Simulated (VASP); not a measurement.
# AgBr: lattice, stiffness and zone-centre modes, part 2 of 2

What lattice, stiffness and vibrations does AgBr have at one level of theory? The starting structure is a measured crystal structure from the Crystallography Open Database. All runs use LDA.

VASP 6.6.1.

So far. Step 3 (Elastic constants): The elastic tensor has C11 = 96.8, C12 = 46.6, C44 = 7.6 GPa; its Hill averages are a bulk modulus of 63.3 and a shear modulus of 12.6 GPa. Step 4 (Modes of the relaxed cell): The zone-centre modes at 21.811 Å³ an atom are T1u 97.1 cm⁻¹.

The database entry behind the starting cell differs from later determinations by our own check (about 0.6 % short of the room-temperature cell), so it need not match the best structure at ambient conditions.

### 5. Modes at 0.97 of that volume (continued)

Level of this step: LDA; plane waves and PAW (Ag, Br) (VASP).

From OUTCAR (step 5):

```text
  Total        0.5393665      0.5393665      0.5393665      0.0000000      0.0000000     -0.0000000
  in kB       20.4228075     20.4228075     20.4228075      0.0000000      0.0000000     -0.0000000
  external PRESSURE =      20.4228075 kB  Pullay stress =       0.0000000 kB

 POSITION                                       TOTAL-FORCE (eV/Angst)
 -----------------------------------------------------------------------------------
      0.00000      0.00000      0.00000        -0.000000      0.000000      0.000000
      2.76577      2.76577      2.76577         0.000000     -0.000000     -0.000000
 -----------------------------------------------------------------------------------
    total drift:                               -0.000000      0.000000      0.000000

 MACROSCOPIC STATIC DIELECTRIC TENSOR (including local field effects in DFT)
 ------------------------------------------------------
           6.958138     0.000000    -0.000000
           0.000000     6.958138    -0.000000
           0.000000     0.000000     6.958138
 ------------------------------------------------------

 MACROSCOPIC STATIC DIELECTRIC TENSOR IONIC CONTRIBUTION
 ------------------------------------------------------
           4.766376     0.000000     0.000000
           0.000000     4.766376     0.000000
           0.000000     0.000000     4.766376
 ------------------------------------------------------

[... 1 part as in an earlier step ...]

[... 1 further part left out ...]
```

The zone-centre modes at 21.157 Å³ an atom are T1u 108.1 cm⁻¹.

### 6. Modes at 1.03 of that volume

Shape and positions were first relaxed at this volume, in a run that isn't shown.

INCAR reads:

```
SYSTEM = AgBr
PREC = Accurate
ENCUT = 500
EDIFF = 1E-08
NELM = 100
ISMEAR = 0
SIGMA = 0.03
LREAL = .FALSE.
ALGO = Normal
GGA = CA
NBANDS = 15
LASPH = .TRUE.
LORBIT = 11
LWAVE = .FALSE.
LCHARG = .FALSE.
KPAR = 4
IBRION = 8
LEPSILON = .TRUE.
LPEAD = .TRUE.
ISIF = 2
```

POSCAR reads:

```
AgBr
1.0
    0.0000000000      2.8216611745      2.8216611745
    2.8216611745      0.0000000000      2.8216611745
    2.8216611745      2.8216611745      0.0000000000
Ag Br
1 1
Direct
    0.0000000000      0.0000000000      0.0000000000
    0.5000000000      0.5000000000      0.5000000000
```

KPOINTS reads:

```
Automatic mesh
0
Gamma
14 14 14
0 0 0
```

Potentials, in the order of the species: Ag and Br (LDA family, release 64).

Command:

```console
> mpirun -np 4 vasp_std
```

The log of the run:

```text
[... set-up lines as in an earlier step ...]
 entering main loop
       N       E                     dE             d eps       ncg     rms          rms(c)
DAV:   1     0.961604755901E+02    0.96160E+02   -0.83271E+03  3176   0.104E+03
DAV:   2    -0.309677436740E+01   -0.99257E+02   -0.92754E+02  3855   0.224E+02
DAV:   3    -0.649935285120E+01   -0.34026E+01   -0.33956E+01  3596   0.436E+01
DAV:   4    -0.651825012655E+01   -0.18897E-01   -0.18896E-01  4051   0.351E+00
[...]
DAV:  12    -0.640504188748E+01    0.22530E-06   -0.27060E-07  3582   0.578E-03    0.231E-03
DAV:  13    -0.640504188308E+01    0.43935E-08   -0.13885E-07  3897   0.243E-03    0.750E-04
DAV:  14    -0.640504188334E+01   -0.25398E-09   -0.13189E-09  2197   0.430E-04
   1 F= -.64050419E+01 E0= -.64050419E+01  d E =-.417250E-17
 Linear response reoptimize wavefunctions to high precision
DAV:   1    -0.640504188294E+01    0.39608E-09   -0.41853E-10  2757   0.227E-04
DAV:   2    -0.640504188295E+01   -0.79581E-11   -0.74922E-11  2015   0.594E-05
 Linear response to external field (no local field effect), progress :
[...]
RMM:  10    -0.303269238307E+00   -0.86966E-08   -0.26163E-09 10409   0.953E-06    0.487E-07
 first order change of Fermi-energy  -0.26012E-03
 force on displaced ion       1 direction 1 :  -1.221   0.000   0.000
 Born effective charge ion    1 direction 1 :   1.511   0.000   0.000
 Linear response progress:
  Degree of freedom:   2/  2
       N       E                     dE             d eps       ncg     rms          rms(c)
RMM:   1    -0.135755443604E+00   -0.13576E+00    0.83358E-02 16589   0.192E+00
RMM:   2    -0.134587354147E+00    0.11681E-02   -0.17320E-03 11322   0.282E-01    0.590E-02
RMM:   3    -0.134685064243E+00   -0.97710E-04   -0.35603E-05 11922   0.383E-02    0.301E-02
RMM:   4    -0.134802331903E+00   -0.11727E-03   -0.14455E-05 12033   0.231E-02    0.409E-03
[...]
RMM:  10    -0.134817366176E+00   -0.30678E-07   -0.28967E-08 12603   0.150E-05    0.289E-06
RMM:  11    -0.134817376257E+00   -0.10081E-07   -0.20996E-08 10942   0.851E-06    0.306E-07
RMM:  12    -0.134817377390E+00   -0.11326E-08    0.78650E-09  6019   0.671E-06    0.188E-07
 first order change of Fermi-energy   0.11258E-02
 force on displaced ion       2 direction 1 :  -1.244   0.000   0.000
 Born effective charge ion    2 direction 1 :  -1.511   0.000   0.000
 Born effective charges drift removed
 Linear response finished
```

Run time: 7 min. Hardware: 4 MPI ranks of AMD EPYC 7R43, shared host; peak memory 2.6 GiB.

Parts of OUTCAR (step 6):

```text
  Total       -0.4940366     -0.4940366     -0.4940366      0.0000000      0.0000000     -0.0000000
  in kB      -17.6167239    -17.6167239    -17.6167239      0.0000000      0.0000000     -0.0000000
  external PRESSURE =     -17.6167239 kB  Pullay stress =       0.0000000 kB

 POSITION                                       TOTAL-FORCE (eV/Angst)
 -----------------------------------------------------------------------------------
      0.00000      0.00000      0.00000         0.000000      0.000000      0.000000
      2.82166      2.82166      2.82166        -0.000000     -0.000000     -0.000000
 -----------------------------------------------------------------------------------
    total drift:                               -0.000000      0.000000      0.000000

 MACROSCOPIC STATIC DIELECTRIC TENSOR (including local field effects in DFT)
 ------------------------------------------------------
           6.691349    -0.000000     0.000000
           0.000000     6.691349     0.000000
          -0.000000    -0.000000     6.691349
 ------------------------------------------------------

 MACROSCOPIC STATIC DIELECTRIC TENSOR IONIC CONTRIBUTION
 ------------------------------------------------------
           7.458772     0.000000     0.000000
           0.000000     7.458772     0.000000
           0.000000     0.000000     7.458772
 ------------------------------------------------------

[... 1 part as in an earlier step ...]

[... 1 further part left out ...]
```

The zone-centre modes at 22.465 Å³ an atom are T1u 85.5 cm⁻¹.

### 7. The runs compared

| run | volume (Å³/atom) | T1u | core minutes |
| --- | --- | --- | --- |
| relaxation | 21.811 | - | 0.307 |
| elastic constants | 21.811 | - | 23.7 |
| modes of the relaxed cell | 21.811 | 97.1 | 28.3 |
| modes at 0.97 of that volume | 21.157 | 108.1 | 26.7 |
| modes at 1.03 of that volume | 22.465 | 85.5 | 27.9 |

Modes are in cm⁻¹, degenerate ones as one, matched by symmetry and order. A number in brackets counts the listed modes of one symmetry from the lowest. The symmetry labels come from an automatic analysis and can be wrong where levels nearly coincide. Core minutes are wall time times ranks of the run shown, on a shared host.

### 8. What came out

* relaxed volume: 21.81 Å³/atom
* bulk modulus from two volumes: 63.4 GPa
* Hill shear modulus: 12.6 GPa
* mode T1u: 97.1 cm⁻¹
* Grüneisen parameter of T1u: 3.91

What this shows: At the LDA level AgBr relaxes to 21.81 Å³ an atom. The bulk modulus is 63.4 GPa from the pressures at two volumes and 63.3 GPa as the Hill average of the elastic tensor, so the two routes agree. The mode Grüneisen parameters, from the cells at 0.97 and 1.03 of the volume, come to 3.91 (T1u). The dielectric constants and Born charges in the logs aren't compared here; at a small gap they can be far off, and in a run without a gap they mean nothing. The frequencies are harmonic, and the splitting of polar modes by their long-range field is left out. All values are for a static lattice. Further runs on this material are not shown.

[Lines on the potential files, build, host, timing and source positions are cut from VASP's logs without a mark.]

[Logs are printed without paths, hosts, clocks, repeated set-up lines and the standing remarks that a program may print on its own settings, such as how far it seeks lower states.]

[Hosts, paths, dates, database ids (printed as entryN), source tags and the programs' standing remarks are cut or masked in the printed files.]
